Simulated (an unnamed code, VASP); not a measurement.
# SiC (Moissanite): VASP beside the unnamed code, part 2 of 2

Wanted: the spread between two codes on one cell, functional and k mesh. The cell is taken from a series of runs on this material, whose earlier steps may have relaxed, scaled, displaced or heated it; both programs get it as it stands.

VASP 6.6.1 and the unnamed code.

So far: The structure; the unnamed code: dielectric response, PBE.

## Step 3: VASP: dielectric response, PBE

Level of this step: PBE; plane waves and PAW (Si, C) (VASP).

The same cell, functional and mesh now go to VASP, with its own data sets.

Lines of VASP's logs that name or quote its potential files are left out.

INCAR

```
SYSTEM = SiC
PREC = Accurate
ENCUT = 520
EDIFF = 1E-08
NELM = 120
ISMEAR = 0
SIGMA = 0.01
LREAL = .FALSE.
ALGO = Normal
GGA = PE
NBANDS = 14
LORBIT = 11
LWAVE = .FALSE.
LCHARG = .FALSE.
ISIF = 2
LEPSILON = .TRUE.
LASPH = .TRUE.
GGA_COMPAT = .FALSE.
EFERMI = MIDGAP
KPAR = 2
```

POSCAR

```
SiC
1.0
    3.0760000000      0.0000000000      0.0000000000
   -1.5380000000      2.6638941420      0.0000000000
    0.0000000000      0.0000000000      5.0480000000
Si C
2 2
Direct
    0.6666666667      0.3333333333      0.5000000000
    0.3333333333      0.6666666667      0.0000000000
    0.6666666667      0.3333333333      0.8850000000
    0.3333333333      0.6666666667      0.3850000000
```

KPOINTS

```
Automatic mesh
0
Gamma
8 8 5
0 0 0
```

Potentials, in the order of the species: Si and C (PBE family, release 64).

The run is started by

```sh
mpirun -np 2 vasp_std
```

Numbers of over 12 decimals in the logs are rounded to 6 here.

What it wrote:

```text
[banner, memory and clock lines left out]
running    2 mpi-ranks, on    1 nodes
 distrk:  each k-point on    1 cores,    2 groups
 distr:  one band on    1 cores,    1 groups

 POSCAR found type information on POSCAR SiC
 POSCAR found :  2 types and       4 ions
 LDA part: xc-table for (Slater+PW92), standard interpolation
 POSCAR, INCAR and KPOINTS ok, starting setup
 FFT: planning ... GRIDC
 FFT: planning ... GRID_SOFT
 FFT: planning ... GRID
 WAVECAR not read
 entering main loop
       N       E                     dE             d eps       ncg     rms          rms(c)
DAV:   1     0.287692973655E+02    0.28769E+02   -0.72215E+03   840   0.102E+03
DAV:   2    -0.310708294698E+02   -0.59840E+02   -0.53798E+02  1186   0.172E+02
DAV:   3    -0.337863434968E+02   -0.27155E+01   -0.27009E+01  1152   0.345E+01
DAV:   4    -0.338108456175E+02   -0.24502E-01   -0.24497E-01   924   0.400E+00
DAV:   5    -0.338111618426E+02   -0.31623E-03   -0.31618E-03  1164   0.425E-01    0.125E+01
DAV:   6    -0.301655940801E+02    0.36456E+01   -0.85372E+00  1044   0.179E+01    0.564E+00
DAV:   7    -0.300830335290E+02    0.82561E-01   -0.10589E+00  1170   0.639E+00    0.247E+00
DAV:   8    -0.300670321826E+02    0.16001E-01   -0.50747E-02   978   0.152E+00    0.609E-01
DAV:   9    -0.300657763648E+02    0.12558E-02   -0.78446E-03  1098   0.625E-01    0.128E-01
DAV:  10    -0.300660682269E+02   -0.29186E-03   -0.86386E-04  1062   0.189E-01    0.571E-02
DAV:  11    -0.300660922936E+02   -0.24067E-04   -0.10307E-04   972   0.762E-02    0.132E-02
DAV:  12    -0.300660932995E+02   -0.10060E-05   -0.52041E-06  1092   0.164E-02    0.352E-03
DAV:  13    -0.300660938170E+02   -0.51744E-06   -0.39026E-07  1008   0.443E-03    0.232E-03
DAV:  14    -0.300660938410E+02   -0.24050E-07   -0.95113E-09   852   0.798E-04    0.106E-03
DAV:  15    -0.300660938440E+02   -0.29554E-08   -0.21272E-08   850   0.101E-03
   1 F= -.30066094E+02 E0= -.30066094E+02  d E =0.000000E+00
 Linear response reoptimize wavefunctions to high precision
DAV:   1    -0.300660938445E+02   -0.52023E-09   -0.17170E-09   792   0.331E-04
DAV:   2    -0.300660938446E+02   -0.64119E-10   -0.16569E-10   600   0.995E-05
 Linear response G [H, r] |phi>, progress :
  Direction:   1
       N       E                     dE             d eps       ncg     rms
RMM:   1    -0.687390835802E+02   -0.68739E+02    0.66475E+01  2167   0.637E+01
RMM:   2    -0.518713263197E+02    0.16868E+02   -0.60469E+00  1420   0.176E+01
RMM:   3    -0.519242699418E+02   -0.52944E-01   -0.68296E-02  1521   0.210E+00
RMM:   4    -0.519274784400E+02   -0.32085E-02    0.13321E-03  1646   0.341E-01
RMM:   5    -0.519278787520E+02   -0.40031E-03    0.43238E-04  1634   0.644E-02
RMM:   6    -0.519279312782E+02   -0.52526E-04    0.72978E-05  1678   0.139E-02
RMM:   7    -0.519279382017E+02   -0.69235E-05    0.13714E-05  1631   0.320E-03
RMM:   8    -0.519279392028E+02   -0.10011E-05    0.52146E-06  1608   0.816E-04
RMM:   9    -0.519279394149E+02   -0.21213E-06    0.15334E-05  1390   0.257E-04
RMM:  10    -0.519279396561E+02   -0.24121E-06    0.70495E-07  1174   0.113E-04
RMM:  11    -0.519279396495E+02    0.66137E-08    0.35205E-06  1113   0.801E-05
RMM:  12    -0.519279396616E+02   -0.12075E-07    0.20957E-06  1053   0.706E-05
RMM:  13    -0.519279396504E+02    0.11145E-07    0.24091E-06   954   0.686E-05
RMM:  14    -0.519279396543E+02   -0.38619E-08    0.25629E-06   867   0.686E-05
RMM:  15    -0.519279396507E+02    0.35648E-08    0.32542E-06   796   0.686E-05
 Linear response G [H, r] |phi>, progress :
  Direction:   2
       N       E                     dE             d eps       ncg     rms
RMM:   1    -0.814356478017E+02   -0.81436E+02   -0.11752E+02  2108   0.606E+01
RMM:   2    -0.649218087453E+02    0.16514E+02   -0.41858E+00  1422   0.161E+01
RMM:   3    -0.650245806082E+02   -0.10277E+00    0.26689E-02  1513   0.180E+00
RMM:   4    -0.650328634215E+02   -0.82828E-02    0.13358E-02  1606   0.271E-01
RMM:   5    -0.650341792082E+02   -0.13158E-02    0.19554E-03  1614   0.456E-02
RMM:   6    -0.650343478804E+02   -0.16867E-03    0.32993E-04  1653   0.872E-03
RMM:   7    -0.650343759583E+02   -0.28078E-04    0.53302E-05  1602   0.172E-03
RMM:   8    -0.650343800409E+02   -0.40826E-05    0.19772E-05  1575   0.390E-04
RMM:   9    -0.650343813565E+02   -0.13156E-05    0.18399E-05  1318   0.127E-04
RMM:  10    -0.650343817799E+02   -0.42345E-06   -0.59401E-06  1124   0.781E-05
RMM:  11    -0.650343815838E+02    0.19612E-06   -0.38360E-06  1026   0.719E-05
RMM:  12    -0.650343818123E+02   -0.22850E-06   -0.57311E-06   983   0.718E-05
RMM:  13    -0.650343815792E+02    0.23314E-06   -0.31570E-06   886   0.720E-05
 Linear response G [H, r] |phi>, progress :
  Direction:   3
       N       E                     dE             d eps       ncg     rms
RMM:   1    -0.698271956929E+02   -0.69827E+02   -0.13226E+00  1996   0.599E+01
RMM:   2    -0.582046856214E+02    0.11623E+02   -0.44763E+00  1413   0.150E+01
RMM:   3    -0.582521503140E+02   -0.47465E-01   -0.73347E-02  1482   0.173E+00
RMM:   4    -0.582537258528E+02   -0.15755E-02   -0.13384E-03  1552   0.273E-01
RMM:   5    -0.582538321363E+02   -0.10628E-03   -0.32116E-06  1576   0.501E-02
RMM:   6    -0.582538426691E+02   -0.10533E-04    0.97687E-06  1614   0.101E-02
[...]
RMM:  14    -0.582538444541E+02   -0.97607E-10    0.25367E-08   787   0.594E-05
 Linear response to external field (no local field effect), progress :
  Direction:   1
       N       E                     dE             d eps       ncg     rms          rms(c)
RMM:   1    -0.552281521594E+00   -0.55228E+00   -0.21141E+00  1767   0.349E+00
RMM:   2    -0.566790389259E+00   -0.14509E-01   -0.62881E-03  1439   0.523E-01
RMM:   3    -0.566893265766E+00   -0.10288E-03   -0.12558E-04  1473   0.546E-02
RMM:   4    -0.566896057889E+00   -0.27921E-05   -0.34132E-06  1511   0.899E-03
RMM:   5    -0.566896138027E+00   -0.80138E-07   -0.13325E-07  1493   0.147E-03
RMM:   6    -0.566896141998E+00   -0.39710E-08   -0.10377E-08  1253   0.278E-04
 change of polarisation eV/A/(eV/A) component  1 :     1.134    -0.506    -0.208
 dielectric tensor                  component  1 :     5.960    -2.212    -0.911
 Linear response to external field (no local field effect), progress :
  Direction:   2
       N       E                     dE             d eps       ncg     rms          rms(c)
RMM:   1    -0.832590173470E+00   -0.83259E+00   -0.33840E+00  1742   0.383E+00
RMM:   2    -0.850599746102E+00   -0.18010E-01   -0.74032E-03  1430   0.550E-01
RMM:   3    -0.850708397625E+00   -0.10865E-03   -0.14601E-04  1466   0.561E-02
RMM:   4    -0.850711583434E+00   -0.31858E-05   -0.38923E-06  1505   0.905E-03
RMM:   5    -0.850711675856E+00   -0.92422E-07   -0.18421E-07  1498   0.150E-03
RMM:   6    -0.850711679784E+00   -0.39282E-08   -0.15308E-08  1223   0.283E-04
 change of polarisation eV/A/(eV/A) component  2 :    -0.506     1.701    -0.156
 dielectric tensor                  component  2 :    -2.212     8.443    -0.684
 Linear response to external field (no local field effect), progress :
  Direction:   3
       N       E                     dE             d eps       ncg     rms          rms(c)
RMM:   1    -0.746836278971E+00   -0.74684E+00   -0.31603E+00  1715   0.350E+00
RMM:   2    -0.764234502679E+00   -0.17398E-01   -0.65914E-03  1426   0.488E-01
RMM:   3    -0.764327976434E+00   -0.93474E-04   -0.11969E-04  1461   0.472E-02
RMM:   4    -0.764330849877E+00   -0.28734E-05   -0.24099E-06  1497   0.737E-03
RMM:   5    -0.764330947054E+00   -0.97176E-07    0.56332E-09  1462   0.117E-03
RMM:   6    -0.764330956109E+00   -0.90554E-08    0.15508E-08  1109   0.212E-04
 change of polarisation eV/A/(eV/A) component  3 :    -0.208    -0.156     1.529
 dielectric tensor                  component  3 :    -0.911    -0.684     7.687
 Linear response to external field, progress :
  Direction:   1
       N       E                     dE             d eps       ncg     rms          rms(c)
RMM:   1    -0.692734212547E+00   -0.69273E+00   -0.27520E+00  5446   0.363E+00
RMM:   2    -0.708696389839E+00   -0.15962E-01   -0.67672E-03  4433   0.527E-01    0.122E+00
RMM:   3    -0.695895551911E+00    0.12801E-01   -0.13821E-02  4494   0.666E-01    0.720E-01
RMM:   4    -0.725743700990E+00   -0.29848E-01   -0.17061E-02  4513   0.759E-01    0.125E-01
RMM:   5    -0.732873459888E+00   -0.71298E-02   -0.49617E-04  4590   0.159E-01    0.165E-02
RMM:   6    -0.733385008552E+00   -0.51155E-03   -0.95919E-06  4856   0.210E-02    0.720E-03
RMM:   7    -0.733647282957E+00   -0.26227E-03   -0.15497E-06  4695   0.942E-03    0.812E-04
RMM:   8    -0.733667373069E+00   -0.20090E-04    0.12121E-08  4903   0.170E-03    0.376E-04
RMM:   9    -0.733665007247E+00    0.23658E-05    0.59578E-07  4808   0.764E-04    0.621E-05
RMM:  10    -0.733665495055E+00   -0.48781E-06   -0.16065E-07  4438   0.138E-04    0.159E-05
RMM:  11    -0.733665332217E+00    0.16284E-06   -0.66981E-09  2826   0.399E-05    0.306E-06
 change of polarisation eV/A/(eV/A) component  1 :     1.362    -0.101     0.000
 dielectric tensor                  component  1 :     6.959    -0.442     0.000
 Linear response to external field, progress :
  Direction:   2
       N       E                     dE             d eps       ncg     rms          rms(c)
RMM:   1    -0.693143429830E+00   -0.69314E+00   -0.27561E+00  5478   0.357E+00
RMM:   2    -0.708701325229E+00   -0.15558E-01   -0.65795E-03  4428   0.517E-01    0.122E+00
RMM:   3    -0.695896708091E+00    0.12805E-01   -0.13767E-02  4486   0.666E-01    0.720E-01
RMM:   4    -0.725756608382E+00   -0.29860E-01   -0.17116E-02  4513   0.759E-01    0.125E-01
RMM:   5    -0.732871160223E+00   -0.71146E-02   -0.50692E-04  4613   0.158E-01    0.165E-02
RMM:   6    -0.733384326743E+00   -0.51317E-03   -0.10027E-05  4862   0.211E-02    0.726E-03
RMM:   7    -0.733646760879E+00   -0.26243E-03   -0.16667E-06  4683   0.945E-03    0.807E-04
RMM:   8    -0.733667057167E+00   -0.20296E-04   -0.18221E-07  4919   0.168E-03    0.364E-04
RMM:   9    -0.733664874143E+00    0.21830E-05   -0.20452E-07  4791   0.753E-04    0.682E-05
RMM:  10    -0.733665333740E+00   -0.45960E-06   -0.70075E-08  4342   0.114E-04    0.234E-05
RMM:  11    -0.733665324331E+00    0.94093E-08   -0.11839E-08  3080   0.520E-05    0.223E-06
 change of polarisation eV/A/(eV/A) component  2 :    -0.281     1.362    -0.000
 dielectric tensor                  component  2 :    -1.231     6.959    -0.000
 Linear response to external field, progress :
  Direction:   3
       N       E                     dE             d eps       ncg     rms          rms(c)
RMM:   1    -0.746836278971E+00   -0.74684E+00   -0.31603E+00  1715   0.350E+00
RMM:   2    -0.764234499787E+00   -0.17398E-01   -0.65914E-03  1426   0.488E-01    0.125E+00
RMM:   3    -0.753963579797E+00    0.10271E-01   -0.11732E-02  1424   0.628E-01    0.744E-01
RMM:   4    -0.787592840392E+00   -0.33629E-01   -0.15308E-02  1413   0.731E-01    0.122E-01
RMM:   5    -0.794254807833E+00   -0.66620E-02   -0.44275E-04  1445   0.147E-01    0.178E-02
RMM:   6    -0.794890735589E+00   -0.63593E-03   -0.87416E-06  1531   0.207E-02    0.774E-03
RMM:   7    -0.795092355559E+00   -0.20162E-03   -0.10796E-06  1486   0.792E-03    0.133E-03
RMM:   8    -0.795163227808E+00   -0.70872E-04   -0.11659E-07  1537   0.243E-03    0.343E-04
RMM:   9    -0.795162473567E+00    0.75424E-06   -0.74946E-09  1522   0.676E-04    0.110E-04
RMM:  10    -0.795165389814E+00   -0.29162E-05    0.10388E-09  1358   0.139E-04    0.186E-05
RMM:  11    -0.795165212591E+00    0.17722E-06   -0.63127E-09   944   0.482E-05    0.268E-06
 change of polarisation eV/A/(eV/A) component  3 :    -0.208    -0.156     1.478
 dielectric tensor                  component  3 :    -0.908    -0.682     7.466
 Born effective charges drift removed
```

Hardware: 2 MPI ranks of Intel Xeon Platinum 8259CL at 2.50GHz (Skylake/Cascade Lake), shared host.

Parts of OUTCAR (step 3):

```text
ion  position               nearest neighbor table
   1  0.667  0.333  0.500-   4 1.87   4 1.87   4 1.87   3 1.94   2 3.09   2 3.09   2 3.09   2 3.09
                             2 3.09   2 3.09
   2  0.333  0.667  0.000-   3 1.87   3 1.87   3 1.87   4 1.94   1 3.09   1 3.09   1 3.09   1 3.09
                             1 3.09   1 3.09
   3  0.667  0.333  0.885-   2 1.87   2 1.87   2 1.87   1 1.94
   4  0.333  0.667  0.385-   1 1.87   1 1.87   1 1.87   2 1.94

  LATTYP: Found a hexagonal cell.
 ALAT       =     3.0760000000
 C/A-ratio  =     1.6410923277

 Subroutine GETGRP returns: Found 12 space group operations
 (whereof  6 operations were pure point group operations)

The static configuration has the point symmetry C_3v.
 The point group associated with its full space group is C_6v.

 Found     30 irreducible k-points:

   k-points           NKPTS =     30   k-points in BZ     NKDIM =     30   number of bands    NBANDS=     14

   dimension x,y,z NGX =    24 NGY =   24 NGZ =   40
   dimension x,y,z NGXF=    48 NGYF=   48 NGZF=   80

   ENCUT  =  520.0 eV  38.22 Ry    6.18 a.u.   5.72  5.72  9.39*2*pi/ulx,y,z

   NELECT =      16.0000    total number of electrons

 k-points in reciprocal lattice and weights: Automatic mesh
   0.00000000  0.00000000  0.00000000       0.003
   0.12500000  0.00000000  0.00000000       0.019
   0.25000000  0.00000000  0.00000000       0.019
   0.37500000  0.00000000  0.00000000       0.019
   0.50000000  0.00000000  0.00000000       0.009
   0.12500000  0.12500000  0.00000000       0.019
   0.25000000  0.12500000  0.00000000       0.038
   0.37500000  0.12500000  0.00000000       0.038
   0.25000000  0.25000000  0.00000000       0.019
[...]
0.25000000  0.25000000  0.40000000       0.038
   0.37500000  0.25000000  0.40000000       0.038

 average (electrostatic) potential at core
       1 -80.3794       2 -80.3794       3 -44.7560       4 -44.7560

  Total        1.3568064      1.3568064      0.1039409      0.0000000      0.0000000     -0.0000000
  in kB       52.5540075     52.5540075      4.0260076      0.0000000      0.0000000     -0.0000000
  external PRESSURE =      36.3780076 kB  Pullay stress =       0.0000000 kB

  energy-cutoff  :      520.00
  volume of cell :       41.36
      direct lattice vectors                 reciprocal lattice vectors
     3.076000000  0.000000000  0.000000000     0.325097529  0.187695146  0.000000000
    -1.538000000  2.663894142  0.000000000     0.000000000  0.375390292  0.000000000
     0.000000000  0.000000000  5.048000000     0.000000000  0.000000000  0.198098257

 POSITION                                       TOTAL-FORCE (eV/Angst)
 -----------------------------------------------------------------------------------
      1.53800      0.88796      2.52400        -0.000000      0.000000      0.751975
     -0.00000      1.77593      0.00000         0.000000     -0.000000      0.751975
      1.53800      0.88796      4.46748         0.000000     -0.000000     -0.751975
     -0.00000      1.77593      1.94348        -0.000000     -0.000000     -0.751975
 -----------------------------------------------------------------------------------
    total drift:                                0.000000      0.000000     -0.000119

 MACROSCOPIC STATIC DIELECTRIC TENSOR (including local field effects in DFT)
 ------------------------------------------------------
           6.959008     0.000000    -0.000000
           0.000000     6.959008     0.000000
          -0.000000     0.000000     7.466430
 ------------------------------------------------------

 PIEZOELECTRIC TENSOR (including local field effects)  for field in x, y, z        (C/m^2)
          XX          YY          ZZ          XY          YZ          ZX
  --------------------------------------------------------------------------------
  x     0.00000    -0.00000     0.00000    -0.00000     0.00000     0.56126
  y    -0.00000     0.00000     0.00000    -0.00000     0.56126     0.00000
  z     0.49371     0.49371    -0.77175     0.00000     0.00000     0.00000

 BORN EFFECTIVE CHARGES (including local field effects) (in |e|, cummulative output)
 ---------------------------------------------------------------------------------
 ion    1
    1     2.66743     0.00000     0.00000
    2     0.00000     2.66743    -0.00000
    3     0.00000     0.00000     2.91138
 ion    2
    1     2.66743     0.00000     0.00000
    2     0.00000     2.66743     0.00000
    3     0.00000    -0.00000     2.91138
 ion    3
    1    -2.66743     0.00000     0.00000
    2    -0.00000    -2.66743     0.00000
    3    -0.00000     0.00000    -2.91138
 ion    4
    1    -2.66743    -0.00000     0.00000
    2     0.00000    -2.66743     0.00000
    3     0.00000    -0.00000    -2.91138
```

The gap is read on the k-mesh alone, so it is an upper bound where the band edges lie off the mesh. Energies printed during the response cycles are not total energies of the cell.

## Step 4: Comparison

Known differences besides the potentials themselves: fixed occupations in the unnamed code, narrow Gaussian smearing in VASP; VASP's response is taken on the typed mesh, the unnamed code refines its own for the field response alone; the cutoff is 420 eV in the unnamed code and 520 eV in VASP. Total energies have different zeros and are not compared.

Compared:

| quantity | unnamed code | VASP | difference |
| --- | --- | --- | --- |
| ε∞ xx | 6.87 | 6.96 | -1.32 % |
| ε∞ yy | 6.87 | 6.96 | -1.32 % |
| ε∞ zz | 7.45 | 7.47 | -0.21 % |

## Step 5: Summary of results

* difference in ε∞ xx (dielectric response, PBE): -1.3 %

In words: The difference in ε∞ xx is -1.3 % (dielectric response, PBE), within the 5 % picked in this series as the mark of a large difference. Such differences can come from data sets, numerical settings and the points named under the comparisons, not from the functional's error against experiment.

[Lines on the potential files, build, host, timing and source positions are cut from VASP's logs without a mark.]

[Logs are printed without paths, hosts, clocks, repeated set-up lines and the standing remarks that a program may print on its own settings, such as how far it seeks lower states.]

[Hosts, paths, dates, database ids (printed as entryN), source tags and the programs' standing remarks are cut or masked in the printed files.]

[VASP runs that did not converge can be left out without a line of their own.]
